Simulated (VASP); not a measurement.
Here is a VASP 6.6.1 calculation.

Contents of INCAR:

```
SYSTEM = IrRu
  ALGO = Normal
  EDIFF = 1E-6
  ENCUT = 520
  GGA = PS
  ISIF = 2
  ISMEAR = 0
  LASPH = .TRUE.
  LCHARG = .FALSE.
  LREAL = .FALSE.
  LWAVE = .FALSE.
  NBANDS = 18
  NELM = 80
  PREC = Accurate
  SIGMA = 0.05
```

The input KPOINTS:

```
k-points
0
G
  14 14 8
  0 0 0
```

Contents of POSCAR:

```
IrRu
1.0
    2.7081591341      0.0000000000      0.0000000000
   -1.3540795671      2.3453346076      0.0000000000
    0.0000000000      0.0000000000      4.3086746172
Ir Ru
1 1
Direct
    0.0000000000      0.0000000000      0.5000000000
    0.6666666667      0.3333333333      0.0000000000
```

Potentials or basis: VASP PAW PBE potentials, release 64 (Ir, Ru_pv).

Command:

```bash
$ cat potpaw_PBE.64/Ir/POTCAR potpaw_PBE.64/Ru_pv/POTCAR > POTCAR
$ mpirun -np 1 vasp_std > vasp.out
```

Q: What does it give for the pressure?

A: 0.5 GPa.

Q: Estimate the band gap on the k mesh.

A: Zero (an odd number of electrons rules out a gap without spin polarisation).

Caveat: the PAW data sets were made with another functional, which shifts forces and pressure a little; spin-orbit coupling is left out, which moves the levels of the heavy elements.

Time and hardware: the PBEsol single point behind this (2 atoms in its input) took 19 s on one MPI rank of Intel Xeon 6975P-C (Granite Rapids). The host was shared with other jobs, which can slow a run.
